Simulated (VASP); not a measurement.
# BaZn (P4/mmm) in VASP: a series of runs

BaZn is run at these levels: PBEsol; tasks: single point.

Everything below comes from runs of VASP 6.6.1. Logs are shortened: lines on timing, memory, paths and dates and some standing lists are left out, and cuts for length are marked.

**1. The cell of the first run**

The structure is tetragonal, space group P4/mmm (No. 123). Conventional cell: a = 4.079 Å, b = 4.079 Å, c = 4.140 Å, α = 90.00°, β = 90.00°, γ = 90.00°. Ba (site symmetry 4/mmm) has 8 Zn at 3.55 Å and 6 Ba at 4.08 to 4.14 Å within 4.7 Å. Zn (site symmetry 4/mmm) has 8 Ba at 3.55 Å and 6 Zn at 4.08 to 4.14 Å within 4.7 Å.

**2. Single point, PBEsol (strain +0.0150 x Voigt [1, 0, 0, 0, 0, 0])**

File INCAR:

```
SYSTEM = BaZn
PREC     = Accurate       ! precision mode
ENCUT    = 520            ! plane-wave cutoff, eV
EDIFF    = 1E-6           ! SCF threshold, eV
ISMEAR   = 0              ! smearing method
SIGMA    = 0.15           ! smearing width, eV
LREAL    = .FALSE.        ! projectors in reciprocal space
LASPH    = .TRUE.         ! aspherical terms in the spheres
NELM     = 60             ! most SCF steps
ALGO     = Fast           ! electronic algorithm
ISIF     = 2              ! what is computed and relaxed
LWAVE    = .FALSE.        ! write WAVECAR
LCHARG   = .FALSE.        ! write CHGCAR
GGA      = PS             ! functional
NBANDS   = 18             ! bands
```

File KPOINTS:

```
regular mesh
0
G
  12 12 12
  0 0 0
```

File POSCAR:

```
BaZn
1.0
    4.1396910401      0.0000000000      0.0000000000
    0.0000000000      4.0785133400      0.0000000000
    0.0000000000      0.0000000000      4.0785133400
Ba Zn
1 1
Direct
    0.0000000000      0.0000000000      0.0000000000
    0.5000000000      0.5000000000      0.5000000000
```

Potentials or basis: VASP PAW PBE potentials, release 64 (Ba_sv, Zn).

On the command line:

```sh
> cat potpaw_PBE.64/Ba_sv/POTCAR potpaw_PBE.64/Zn/POTCAR > POTCAR
> mpirun -np 1 vasp_std > vasp.out
```

OUTCAR:

```text
SYSTEM = BaZn
   PREC = Accurate
   ENCUT = 520
   EDIFF = 1E-6
   ISMEAR = 0
   LREAL = .FALSE.
   LASPH = .TRUE.
   NELM = 60
   ISIF = 2
   GGA = PS

 ion  position               nearest neighbor table
   1  0.000  0.000  0.000-   2 3.55   2 3.55   2 3.55   2 3.55   2 3.55   2 3.55   2 3.55   2 3.55

   2  0.500  0.500  0.500-   1 3.55   1 3.55   1 3.55   1 3.55   1 3.55   1 3.55   1 3.55   1 3.55

  LATTYP: Found a simple tetragonal cell.
 ALAT       =     4.0785133400
 C/A-ratio  =     1.0150000000

  Lattice vectors:

 A1 = (   0.0000000000,   4.0785133400,   0.0000000000)
 A2 = (   0.0000000000,   0.0000000000,   4.0785133400)
 A3 = (   4.1396910401,   0.0000000000,   0.0000000000)

Analysis of symmetry for initial positions (statically):
=====================================================================
 Subroutine PRICEL returns:
 Original cell was already a primitive cell.

 Routine SETGRP: Setting up the symmetry group for a
 simple tetragonal supercell.

 Subroutine GETGRP returns: Found 16 space group operations
 (whereof 16 operations were pure point group operations)
 out of a pool of 16 trial point group operations.

The static configuration has the point symmetry D_4h.

Analysis of symmetry for dynamics (positions and initial velocities):
=====================================================================
 Subroutine PRICEL returns:
 Original cell was already a primitive cell.

 Routine SETGRP: Setting up the symmetry group for a
 simple tetragonal supercell.

 Subroutine GETGRP returns: Found 16 space group operations
 (whereof 16 operations were pure point group operations)
 out of a pool of 16 trial point group operations.

The dynamic configuration has the point symmetry D_4h.

 Subroutine INISYM returns: Found 16 space group operations
 (whereof 16 operations are pure point group operations),
 and found     1 'primitive' translations

----------------------------------------------------------------------------------------

                                     Primitive cell

  volume of cell :      68.8607

  direct lattice vectors                    reciprocal lattice vectors
     4.139691040  0.000000000  0.000000000     0.241563921  0.000000000  0.000000000
     0.000000000  4.078513340  0.000000000     0.000000000  0.245187380  0.000000000
     0.000000000  0.000000000  4.078513340     0.000000000  0.000000000  0.245187380

  length of vectors
     4.139691040  4.078513340  4.078513340     0.241563921  0.245187380  0.245187380

  position of ions in fractional coordinates (direct lattice)
     0.000000000  0.000000000  0.000000000
     0.500000000  0.500000000  0.500000000

  ion indices of the primitive-cell ions
   primitive index   ion index
                 1           1
                 2           2

----------------------------------------------------------------------------------------

 KPOINTS: regular mesh

Automatic generation of k-mesh.
 Grid dimensions read from file:
 generate k-points for:   12   12   12

 Generating k-lattice:

  Cartesian coordinates                     Fractional coordinates (reciprocal lattice)
     0.020130327  0.000000000  0.000000000     0.083333333  0.000000000  0.000000000
     0.000000000  0.020432282  0.000000000     0.000000000  0.083333333  0.000000000
     0.000000000  0.000000000  0.020432282     0.000000000  0.000000000  0.083333333

  Length of vectors
     0.020130327  0.020432282  0.020432282

  Shift w.r.t. Gamma in fractional coordinates (k-lattice)
     0.000000000  0.000000000  0.000000000

 Subroutine IBZKPT returns following result:
 ===========================================

 Found    196 irreducible k-points:

 Following reciprocal coordinates:
            Coordinates               Weight
  0.000000  0.000000  0.000000      1.000000
  0.083333  0.000000  0.000000      2.000000
  0.166667  0.000000  0.000000      2.000000
  0.250000  0.000000  0.000000      2.000000
  0.333333  0.000000  0.000000      2.000000
  0.416667  0.000000  0.000000      2.000000
[... 16 lines left out ...]
  0.083333  0.250000  0.000000      8.000000
  0.166667  0.250000  0.000000      8.000000
 [... further k-points ...]
   k-points           NKPTS =    196   k-points in BZ     NKDIM =    196   number of bands    NBANDS=     18
   number of dos      NEDOS =    301   number of ions     NIONS =      2
   total plane-waves  NPLWV =  28800
   dimension x,y,z NGX =    32 NGY =   30 NGZ =   30
   dimension x,y,z NGXF=    64 NGYF=   60 NGZF=   60
   ions per type =               1   1
   NGX,Y,Z   is equivalent  to a cutoff of  12.85, 12.23, 12.23 a.u.
   NGXF,Y,Z  is equivalent  to a cutoff of  25.70, 24.46, 24.46 a.u.
 SYSTEM =  BaZn
   PREC   = accura    normal or accurate (medium, high low for compatibility)
   ISTART =      0    job   : 0-new  1-cont  2-samecut
   ICHARG =      2    charge: 1-file 2-atom 10-const
   ISPIN  =      1    spin polarized calculation?
   LNONCOLLINEAR =      F non collinear calculations
   LSORBIT =      F    spin-orbit coupling
   LASPH  =      T    aspherical Exc in radial PAW
   ENCUT  =  520.0 eV  38.22 Ry    6.18 a.u.   7.70  7.58  7.58*2*pi/ulx,y,z
   NELM   =     60;   NELMIN=  2; NELMDL= -5     # of ELM steps
   EDIFF  = 0.1E-05   stopping-criterion for ELM
   LREAL  =      F    real-space projection
   EDIFFG = 0.1E-04   stopping-criterion for IOM
   NSW    =      0    number of steps for IOM
   IBRION =     -1    ionic relax: 0-MD 1-quasi-New 2-CG
   NFREE  =      0    steps in history (QN), initial steepest desc. (CG)
   ISIF   =      2    stress and relaxation
   ISYM   =      2    0-nonsym 1-usesym 2-fastsym
   POTIM  = 0.5000    time-step for ionic-motion
   TEBEG  =    0.0;   TEEND  =   0.0 temperature during run
   PSTRESS=    0.0 pullay stress
   NELECT =      22.0000    total number of electrons
   NUPDOWN=      -1.0000    fix difference up-down
   EMIN   =  10.00;   EMAX   =-10.00  energy-range for DOS
   EFERMI =   0.00;   METHOD = LEGACY
   ISMEAR =     0;   SIGMA  =   0.15  broadening in eV -4-tet -1-fermi 0-gaus
   EFERMI_NEDOS =   21; number of points for ismear=-14 and -15
   IALGO  =     68    algorithm
   IMIX   =      4    mixing-type and parameters
     AMIX     =   0.40;   BMIX     =  1.00
     AMIX_MAG =   1.60;   BMIX_MAG =  1.00
  volume/ion in A,a.u.               =      34.43       232.35
  Fermi-wavevector in a.u.,A,eV,Ry     =   1.119159  2.114904 17.041529  1.252517
  Thomas-Fermi vector in A             =   2.255796
   LORBIT       =      0    0 simple, 1 ext, 2 COOP (PROOUT), +10 PAW based schemes
   GGA     = PS    functional components
   LHFCALC =     F    Hartree Fock is set to
   AEXX    =    0.0000 exact exchange contribution
   IVDW    =     0    specifies the selected vdW correction
   LEPSILON=     F    determine dielectric tensor
   LRPA    =     F    only Hartree local field effects (RPA)
 non-spin polarized calculation
 RMM-DIIS sequential band-by-band and
 Gauss-broadening in eV      SIGMA  =   0.15
  energy-cutoff  :      520.00
  volume of cell :       68.86
 maximum number of plane-waves:      1876
 NGX is ok and might be reduce to    32
   NGX = 15   NGY = 15   NGZ = 15

 number of electron      21.9999993 magnetization

 Free energy of the ion-electron system (eV)
  ---------------------------------------------------
  ext. energy  EPLUGINS =         0.00000000
  ---------------------------------------------------
  free energy    TOTEN  =        -3.95593509 eV

  energy without entropy =       -3.93742225  energy(sigma->0) =       -3.94667867

 E-fermi :   1.9576     XC(G=0):  -8.9506

 val. band max:        1.9521580276   @ k =   0.4167   0.4167   0.0833
 cond. band min:       1.9643434239   @ k =   0.0833   0.4167   0.4167
 fundamental gap:      0.0121853963
 Fermi energy:         1.9575745929

 k-point     1 :       0.0000    0.0000    0.0000
  band No.  band energies     occupation
      1     -26.3157      2.00000
      2     -11.2975      2.00000
      3     -11.2704      2.00000
      4     -11.2704      2.00000
      5      -5.0071      2.00000
      6      -5.0064      2.00000
[... 10 lines left out ...]
     17       6.8403      0.00000
     18       6.9409      0.00000

 k-point     2 :       0.0833    0.0000    0.0000
  band No.  band energies     occupation
      1     -26.3131      2.00000
      2     -11.3399      2.00000
      3     -11.2671      2.00000
      4     -11.2671      2.00000
      5      -5.0060      2.00000
      6      -5.0009      2.00000
[... 10 lines left out ...]
     17       7.2174      0.00000
     18       7.2257      0.00000

 k-point     3 :       0.1667    0.0000    0.0000
  band No.  band energies     occupation
      1     -26.3063      2.00000
      2     -11.4528      2.00000
      3     -11.2580      2.00000
      4     -11.2580      2.00000
      5      -5.0031      2.00000
      6      -4.9858      2.00000
[... 10 lines left out ...]
     17       7.8629      0.00000
     18       7.8629      0.00000

 k-point     4 :       0.2500    0.0000    0.0000
  band No.  band energies     occupation
      1     -26.2969      2.00000
      2     -11.6003      2.00000
      3     -11.2456      2.00000
      4     -11.2456      2.00000
      5      -4.9990      2.00000
      6      -4.9656      2.00000
[... 375 lines left out ...]
      4     -11.2416      2.00000
      5      -4.9979      2.00000
      6      -4.9631      2.00000
[... 10 lines left out ...]
     17       8.4422      0.00000
     18       8.5355      0.00000

 k-point    23 :       0.0833    0.2500    0.0000
  band No.  band energies     occupation
      1     -26.2910      2.00000
      2     -11.6022      2.00000
      3     -11.3072      2.00000
      4     -11.2382      2.00000
      5      -4.9946      2.00000
      6      -4.9614      2.00000
[... 10 lines left out ...]
     17       7.9246      0.00000
     18       8.8214      0.00000

 k-point    24 :       0.1667    0.2500    0.0000
  band No.  band energies     occupation
      1     -26.2843      2.00000
      2     -11.5879      2.00000
      3     -11.4113      2.00000
      4     -11.2287      2.00000
      5      -4.9873      2.00000
      6      -4.9555      2.00000
[... 10 lines left out ...]
     17       7.2244      0.00000
     18       9.2513      0.00000

 [... further k-points ...]

------------------------ aborting loop because EDIFF is reached ----------------------------------------

  FORCE on cell =-STRESS in cart. coord.  units (eV):
  Direction    XX          YY          ZZ          XY          YZ          ZX
  --------------------------------------------------------------------------------------
  -------------------------------------------------------------------------------------
  Total       -0.6793757     -0.5432064     -0.5432064      0.0000000      0.0000000      0.0000000
  in kB      -15.8069792    -12.6387398    -12.6387398      0.0000000      0.0000000      0.0000000
  external PRESSURE =     -13.6948196 kB  Pullay stress =       0.0000000 kB

 VOLUME and BASIS-vectors are now :
 -----------------------------------------------------------------------------
  energy-cutoff  :      520.00
  volume of cell :       68.86
      direct lattice vectors                 reciprocal lattice vectors
     4.139691040  0.000000000  0.000000000     0.241563921  0.000000000  0.000000000
     0.000000000  4.078513340  0.000000000     0.000000000  0.245187380  0.000000000
     0.000000000  0.000000000  4.078513340     0.000000000  0.000000000  0.245187380

 POSITION                                       TOTAL-FORCE (eV/Angst)
 -----------------------------------------------------------------------------------
      0.00000      0.00000      0.00000         0.000000      0.000000      0.000000
      2.06985      2.03926      2.03926         0.000000      0.000000      0.000000
 -----------------------------------------------------------------------------------
    total drift:                                0.000000      0.000000     -0.000000

  FREE ENERGIE OF THE ION-ELECTRON SYSTEM (eV)
  ---------------------------------------------------
  free  energy   TOTEN  =        -3.9559350928 eV

  energy  without entropy=       -3.9374222453  energy(sigma->0) =       -3.94667867
```

Run time: 3.6 min. Hardware: 1 thread of Oxide Virtual Turin-like, shared host; peak memory 0.34 GiB.

What came out:

| Property | Result |
| --- | --- |
| Free energy | -3.9559 eV |
| Pressure | -1.4 GPa |
| Band gap on the k mesh | zero (bands 11 and 12 overlap by 1.95 eV) |

Caveat: the cell differs from its parent crystal (strain +0.0150 x Voigt [1, 0, 0, 0, 0, 0]); the PAW data sets were made with another functional, which shifts forces and pressure a little; spin-orbit coupling is left out, which moves the levels of the heavy elements.

**3. Single point, PBEsol (strain +0.0200 x Voigt [1, 0, 0, 0, 0, 0])**

File INCAR:

```
PREC = Accurate
ENCUT = 520
EDIFF = 1E-6
ISMEAR = 0
SIGMA = 0.15
LREAL = False
LASPH = True
NELM = 100
ALGO = Fast
ISIF = 2
LWAVE = False
LCHARG = True
GGA = PS
LELF = True
LVHAR = True
NBANDS = 18
```

File KPOINTS:

```
Automatic mesh
0
Gamma
  12 12 12
```

POSCAR: that of step 2 with these lines changed.

```diff
@@ -2,3 +2,3 @@
 1.0
-    4.1396910401      0.0000000000      0.0000000000
+    4.1600836068      0.0000000000      0.0000000000
     0.0000000000      4.0785133400      0.0000000000
```

Potentials or basis: VASP PAW PBE potentials, release 64 (Ba_sv, Zn).

On the command line:

```sh
> cat potpaw_PBE.64/Ba_sv/POTCAR potpaw_PBE.64/Zn/POTCAR > POTCAR
> mpirun -np 1 vasp_std > vasp.out
```

Wall time 5.7 min (1 thread of Oxide Virtual Turin-like, shared host); peak memory 0.34 GiB.

Results (log left out):

```
Free energy            : -3.9524 eV
Pressure               : -1.5 GPa
Band gap on the k mesh : zero (bands 11 and 12 overlap by 1.94 eV)
```

Stress tensor (GPa, compression positive):
```
-1.75  0.00  0.00
 0.00 -1.32  0.00
 0.00  0.00 -1.32
```

Levels at points of the mesh, in eV from the Fermi level:
| k point | band 9 | band 10 | band 11 | band 12 | band 13 | band 14 |
| --- | --- | --- | --- | --- | --- | --- |
| (0.00, 0.00, 0.00) | -6.90 | -5.29 | 0.52 | 0.53 | 3.63 | 3.89 |
| (0.50, 0.00, 0.00) | -6.88 | -3.34 | -1.90 | 1.06 | 1.74 | 1.74 |
| (0.00, 0.50, 0.00) | -6.88 | -3.25 | -1.86 | 1.13 | 1.49 | 1.74 |
| (0.50, 0.50, 0.00) | -6.84 | -3.72 | 0.70 | 0.78 | 0.91 | 3.20 |
| (0.00, 0.50, 0.50) | -6.84 | -3.65 | 0.77 | 0.77 | 1.00 | 3.08 |
| (0.50, 0.50, 0.50) | -6.84 | -1.85 | -1.20 | -1.16 | -1.16 | 5.62 |

Caveat: the cell differs from its parent crystal (strain +0.0200 x Voigt [1, 0, 0, 0, 0, 0]); the PAW data sets were made with another functional, which shifts forces and pressure a little; spin-orbit coupling is left out, which moves the levels of the heavy elements.
